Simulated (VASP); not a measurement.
# NbRu3 (Pm-3m) in VASP: a series of runs

The runs below take NbRu3 through single point, with LDA.

Program: VASP 6.6.1. These are calculated values, not measurements. Logs are shortened: lines on timing, memory, paths and dates and some standing lists are left out, and cuts for length are marked.

### Step 1. The cell of the first run

Symmetry: Pm-3m, No. 221, cubic system. The conventional cell has a = 3.806 Å, b = 3.806 Å, c = 3.806 Å, α = 90.00°, β = 90.00°, γ = 90.00°. Within 3.5 Å of Ru (site symmetry 4/mmm) lie 8 Ru at 2.69 Å and 4 Nb at 2.69 Å. Nb (site symmetry m-3m) has 12 Ru at 2.69 Å within 3.5 Å.

### Step 2. Single point, LDA (volume scaled by 0.94)

Contents of INCAR:

```
  ALGO = Normal
  EDIFF = 1E-6
  ENCUT = 500
  GGA = CA
  GGA_COMPAT = F
  ISIF = 2
  ISMEAR = -1
  LASPH = T
  LCHARG = F
  LREAL = F
  LWAVE = F
  NBANDS = 36
  NELM = 120
  PREC = Accurate
  SIGMA = 0.05
```

Contents of KPOINTS:

```
k-points
0
Gamma
  7 7 7
```

Contents of POSCAR:

```
NbRu3
1.0
    3.8058007566      0.0000000000      0.0000000000
    0.0000000000      3.8058007566      0.0000000000
    0.0000000000      0.0000000000      3.8058007566
Ru Nb
3 1
Direct
    0.5000000000      0.0000000000      0.5000000000
    0.5000000000      0.5000000000      0.0000000000
    0.0000000000      0.5000000000      0.5000000000
    0.0000000000      0.0000000000      0.0000000000
```

Potentials or basis: VASP PAW LDA potentials, release 64 (Ru_pv, Nb_sv).

On the command line:

```sh
cat potpaw_LDA.64/Ru_pv/POTCAR potpaw_LDA.64/Nb_sv/POTCAR > POTCAR
mpirun -np 1 vasp_std > vasp.out
```

OUTCAR:

```text
EDIFF = 1E-6
   ENCUT = 500
   GGA = CA
   ISIF = 2
   ISMEAR = -1
   LASPH = T
   LREAL = F
   NELM = 120
   PREC = Accurate

 ion  position               nearest neighbor table
   1  0.500  0.000  0.500-   2 2.69   3 2.69   4 2.69   2 2.69   4 2.69   2 2.69   3 2.69   2 2.69
                             3 2.69   4 2.69   4 2.69   3 2.69
   2  0.500  0.500  0.000-   1 2.69   3 2.69   4 2.69   1 2.69   3 2.69   1 2.69   4 2.69   1 2.69
                             3 2.69   4 2.69   3 2.69   4 2.69
   3  0.000  0.500  0.500-   1 2.69   2 2.69   4 2.69   2 2.69   4 2.69   1 2.69   4 2.69   4 2.69
                             1 2.69   2 2.69   2 2.69   1 2.69
   4  0.000  0.000  0.000-   1 2.69   2 2.69   3 2.69   1 2.69   3 2.69   2 2.69   3 2.69   3 2.69
                             1 2.69   2 2.69   1 2.69   2 2.69

  LATTYP: Found a simple cubic cell.
 ALAT       =     3.8058007566

  Lattice vectors:

 A1 = (   3.8058007566,   0.0000000000,   0.0000000000)
 A2 = (   0.0000000000,   3.8058007566,   0.0000000000)
 A3 = (   0.0000000000,   0.0000000000,   3.8058007566)

Analysis of symmetry for initial positions (statically):
=====================================================================
 Subroutine PRICEL returns:
 Original cell was already a primitive cell.

 Routine SETGRP: Setting up the symmetry group for a
 simple cubic supercell.

 Subroutine GETGRP returns: Found 48 space group operations
 (whereof 48 operations were pure point group operations)
 out of a pool of 48 trial point group operations.

The static configuration has the point symmetry O_h .

Analysis of symmetry for dynamics (positions and initial velocities):
=====================================================================
 Subroutine PRICEL returns:
 Original cell was already a primitive cell.

 Routine SETGRP: Setting up the symmetry group for a
 simple cubic supercell.

 Subroutine GETGRP returns: Found 48 space group operations
 (whereof 48 operations were pure point group operations)
 out of a pool of 48 trial point group operations.

The dynamic configuration has the point symmetry O_h .

 Subroutine INISYM returns: Found 48 space group operations
 (whereof 48 operations are pure point group operations),
 and found     1 'primitive' translations

----------------------------------------------------------------------------------------

                                     Primitive cell

  volume of cell :      55.1237

  direct lattice vectors                    reciprocal lattice vectors
     3.805800757  0.000000000  0.000000000     0.262756793  0.000000000  0.000000000
     0.000000000  3.805800757  0.000000000     0.000000000  0.262756793  0.000000000
     0.000000000  0.000000000  3.805800757     0.000000000  0.000000000  0.262756793

  length of vectors
     3.805800757  3.805800757  3.805800757     0.262756793  0.262756793  0.262756793

  position of ions in fractional coordinates (direct lattice)
     0.500000000  0.000000000  0.500000000
     0.500000000  0.500000000  0.000000000
     0.000000000  0.500000000  0.500000000
     0.000000000  0.000000000  0.000000000

  ion indices of the primitive-cell ions
   primitive index   ion index
                 1           1
                 2           2
                 3           3
                 4           4

----------------------------------------------------------------------------------------

 KPOINTS: k-points

Automatic generation of k-mesh.
 Grid dimensions read from file:
 generate k-points for:    7    7    7

 Generating k-lattice:

  Cartesian coordinates                     Fractional coordinates (reciprocal lattice)
     0.037536685  0.000000000  0.000000000     0.142857143  0.000000000  0.000000000
     0.000000000  0.037536685  0.000000000     0.000000000  0.142857143  0.000000000
     0.000000000  0.000000000  0.037536685     0.000000000  0.000000000  0.142857143

  Length of vectors
     0.037536685  0.037536685  0.037536685

  Shift w.r.t. Gamma in fractional coordinates (k-lattice)
     0.000000000  0.000000000  0.000000000

 Subroutine IBZKPT returns following result:
 ===========================================

 Found     20 irreducible k-points:

 Following reciprocal coordinates:
            Coordinates               Weight
  0.000000  0.000000  0.000000      1.000000
  0.142857  0.000000  0.000000      6.000000
  0.285714  0.000000  0.000000      6.000000
  0.428571  0.000000  0.000000      6.000000
  0.142857  0.142857  0.000000     12.000000
  0.285714  0.142857  0.000000     24.000000
[... 12 lines left out ...]
  0.428571  0.428571  0.285714     24.000000
  0.428571  0.428571  0.428571      8.000000
   k-points           NKPTS =     20   k-points in BZ     NKDIM =     20   number of bands    NBANDS=     36
   number of dos      NEDOS =    301   number of ions     NIONS =      4
   total plane-waves  NPLWV =  21952
   dimension x,y,z NGX =    28 NGY =   28 NGZ =   28
   dimension x,y,z NGXF=    56 NGYF=   56 NGZF=   56
   ions per type =               3   1
   NGX,Y,Z   is equivalent  to a cutoff of  12.23, 12.23, 12.23 a.u.
   NGXF,Y,Z  is equivalent  to a cutoff of  24.46, 24.46, 24.46 a.u.
 SYSTEM =  unknown system
   PREC   = accura    normal or accurate (medium, high low for compatibility)
   ISTART =      0    job   : 0-new  1-cont  2-samecut
   ICHARG =      2    charge: 1-file 2-atom 10-const
   ISPIN  =      1    spin polarized calculation?
   LNONCOLLINEAR =      F non collinear calculations
   LSORBIT =      F    spin-orbit coupling
   LASPH  =      T    aspherical Exc in radial PAW
   ENCUT  =  500.0 eV  36.75 Ry    6.06 a.u.   6.94  6.94  6.94*2*pi/ulx,y,z
   NELM   =    120;   NELMIN=  2; NELMDL= -5     # of ELM steps
   EDIFF  = 0.1E-05   stopping-criterion for ELM
   LREAL  =      F    real-space projection
   EDIFFG = 0.1E-04   stopping-criterion for IOM
   NSW    =      0    number of steps for IOM
   IBRION =     -1    ionic relax: 0-MD 1-quasi-New 2-CG
   NFREE  =      0    steps in history (QN), initial steepest desc. (CG)
   ISIF   =      2    stress and relaxation
   ISYM   =      2    0-nonsym 1-usesym 2-fastsym
   POTIM  = 0.5000    time-step for ionic-motion
   TEBEG  =    0.0;   TEEND  =   0.0 temperature during run
   PSTRESS=    0.0 pullay stress
   NELECT =      55.0000    total number of electrons
   NUPDOWN=      -1.0000    fix difference up-down
   EMIN   =  10.00;   EMAX   =-10.00  energy-range for DOS
   EFERMI =   0.00;   METHOD = LEGACY
   ISMEAR =    -1;   SIGMA  =   0.05  broadening in eV -4-tet -1-fermi 0-gaus
   EFERMI_NEDOS =   21; number of points for ismear=-14 and -15
   IALGO  =     38    algorithm
   IMIX   =      4    mixing-type and parameters
     AMIX     =   0.40;   BMIX     =  1.00
     AMIX_MAG =   1.60;   BMIX_MAG =  1.00
  volume/ion in A,a.u.               =      13.78        93.00
  Fermi-wavevector in a.u.,A,eV,Ry     =   1.635873  3.091352 36.410301  2.676082
  Thomas-Fermi vector in A             =   2.727274
   LORBIT       =      0    0 simple, 1 ext, 2 COOP (PROOUT), +10 PAW based schemes
   GGA     = CA    functional components
   LHFCALC =     F    Hartree Fock is set to
   AEXX    =    0.0000 exact exchange contribution
   IVDW    =     0    specifies the selected vdW correction
   LEPSILON=     F    determine dielectric tensor
   LRPA    =     F    only Hartree local field effects (RPA)
 non-spin polarized calculation
  energy-cutoff  :      500.00
  volume of cell :       55.12
 maximum number of plane-waves:      1418
 NGX is ok and might be reduce to    28
   NGX = 13   NGY = 13   NGZ = 13

 number of electron      55.0000025 magnetization

 Free energy of the ion-electron system (eV)
  ---------------------------------------------------
  ext. energy  EPLUGINS =         0.00000000
  ---------------------------------------------------
  free energy    TOTEN  =       -43.86167737 eV

  energy without entropy =      -43.82984476  energy(sigma->0) =      -43.84576107

 E-fermi :  13.0992     XC(G=0): -14.2527

 val. band max:       13.0703406215   @ k =   0.4286   0.4286   0.2857
 cond. band min:      13.1152156891   @ k =   0.4286   0.2857   0.1429
 fundamental gap:      0.0448750676
 Fermi energy:        13.0991798863

 k-point     1 :       0.0000    0.0000    0.0000
  band No.  band energies     occupation
      1     -41.2804      2.00000
      2     -29.6335      2.00000
      3     -29.6335      2.00000
      4     -29.6335      2.00000
      5     -29.1554      2.00000
      6     -29.1554      2.00000
[... 28 lines left out ...]
     35      18.1611      0.00000
     36      18.1611      0.00000

 k-point     2 :       0.1429    0.0000    0.0000
  band No.  band energies     occupation
      1     -41.2810      2.00000
      2     -29.6130      2.00000
      3     -29.6130      2.00000
      4     -29.5991      2.00000
      5     -29.1624      2.00000
      6     -29.1624      2.00000
[... 28 lines left out ...]
     35      18.1403      0.00000
     36      19.5248      0.00000

 k-point     3 :       0.2857    0.0000    0.0000
  band No.  band energies     occupation
      1     -41.2824      2.00000
      2     -29.5599      2.00000
      3     -29.5599      2.00000
      4     -29.5022      2.00000
      5     -29.1865      2.00000
      6     -29.1865      2.00000
[... 28 lines left out ...]
     35      18.1008      0.00000
     36      21.5938      0.00000
[... 586 lines left out ...]
 k-point    19 :       0.4286    0.4286    0.2857
  band No.  band energies     occupation
      1     -41.2774      2.00000
      2     -29.7846      2.00000
      3     -29.5311      2.00000
      4     -29.4817      2.00000
      5     -29.4766      2.00000
      6     -29.0831      2.00000
[... 28 lines left out ...]
     35      17.3504      0.00000
     36      18.5350      0.00000

 k-point    20 :       0.4286    0.4286    0.4286
  band No.  band energies     occupation
      1     -41.2750      2.00000
      2     -29.8535      2.00000
      3     -29.5431      2.00000
      4     -29.5431      2.00000
      5     -29.5419      2.00000
      6     -28.9919      2.00000
[... 28 lines left out ...]
     35      17.4423      0.00000
     36      17.5764      0.00000

------------------------ aborting loop because EDIFF is reached ----------------------------------------

  FORCE on cell =-STRESS in cart. coord.  units (eV):
  Direction    XX          YY          ZZ          XY          YZ          ZX
  --------------------------------------------------------------------------------------
  -------------------------------------------------------------------------------------
  Total        2.0853983      2.0853983      2.0853983      0.0000000     -0.0000000     -0.0000000
  in kB       60.6123975     60.6123975     60.6123975      0.0000000     -0.0000000     -0.0000000
  external PRESSURE =      60.6123975 kB  Pullay stress =       0.0000000 kB

 VOLUME and BASIS-vectors are now :
 -----------------------------------------------------------------------------
  energy-cutoff  :      500.00
  volume of cell :       55.12
      direct lattice vectors                 reciprocal lattice vectors
     3.805800757  0.000000000  0.000000000     0.262756793  0.000000000  0.000000000
     0.000000000  3.805800757  0.000000000     0.000000000  0.262756793  0.000000000
     0.000000000  0.000000000  3.805800757     0.000000000  0.000000000  0.262756793

 POSITION                                       TOTAL-FORCE (eV/Angst)
 -----------------------------------------------------------------------------------
      1.90290      0.00000      1.90290         0.000000      0.000000      0.000000
      1.90290      1.90290      0.00000         0.000000      0.000000      0.000000
      0.00000      1.90290      1.90290         0.000000      0.000000      0.000000
      0.00000      0.00000      0.00000         0.000000      0.000000      0.000000
 -----------------------------------------------------------------------------------
    total drift:                                0.000000      0.000000      0.000000

  FREE ENERGIE OF THE ION-ELECTRON SYSTEM (eV)
  ---------------------------------------------------
  free  energy   TOTEN  =       -43.8616773748 eV

  energy  without entropy=      -43.8298447597  energy(sigma->0) =      -43.84576107
```

Run time: 29 s. Hardware: 1 thread of Intel Xeon 6975P-C, shared host; peak memory 0.16 GiB.

What came out:

- Free energy: -43.8617 eV
- Pressure: 6.1 GPa

### Step 3. Single point, LDA (volume scaled by 0.96)

Contents of INCAR:

```
ALGO     = Normal         # electronic algorithm
EDIFF    = 1E-6           # SCF threshold, eV
ENCUT    = 500            # plane-wave cutoff, eV
GGA      = CA             # functional
GGA_COMPAT= F            
ISIF     = 2              # what is computed and relaxed
ISMEAR   = -1             # smearing method
LASPH    = T              # aspherical terms in the spheres
LCHARG   = F              # write CHGCAR
LREAL    = F              # projectors in reciprocal space
LWAVE    = F              # write WAVECAR
NBANDS   = 36             # bands
NELM     = 120            # most SCF steps
PREC     = Accurate       # precision mode
SIGMA    = 0.05           # smearing width, eV
```

KPOINTS is that of step 2.

Contents of POSCAR:

```
NbRu3
1.0
    3.8326030535      0.0000000000      0.0000000000
    0.0000000000      3.8326030535      0.0000000000
    0.0000000000      0.0000000000      3.8326030535
Ru Nb
3 1
Direct
    0.5000000000      0.0000000000      0.5000000000
    0.5000000000      0.5000000000      0.0000000000
    0.0000000000      0.5000000000      0.5000000000
    0.0000000000      0.0000000000      0.0000000000
```

Potentials or basis: VASP PAW LDA potentials, release 64 (Ru_pv, Nb_sv).

On the command line:

```sh
cat potpaw_LDA.64/Ru_pv/POTCAR potpaw_LDA.64/Nb_sv/POTCAR > POTCAR
mpirun -np 1 vasp_std > vasp.out
```

It took 27 s on 1 thread of Intel Xeon 6975P-C, shared host; peak memory 0.16 GiB.

Results (log left out):

```yaml
Free_energy: -43.8820 eV
Pressure: -0.7 GPa
```

Levels at points of the mesh, in eV from the Fermi level:
```tsv
k point	band 24	band 25	band 26	band 27	band 28	band 29	band 30	band 31	band 32	band 33
(0.00, 0.00, 0.00)	0.44	0.44	1.84	2.38	2.38	2.38	3.76	3.76	4.10	4.10
```
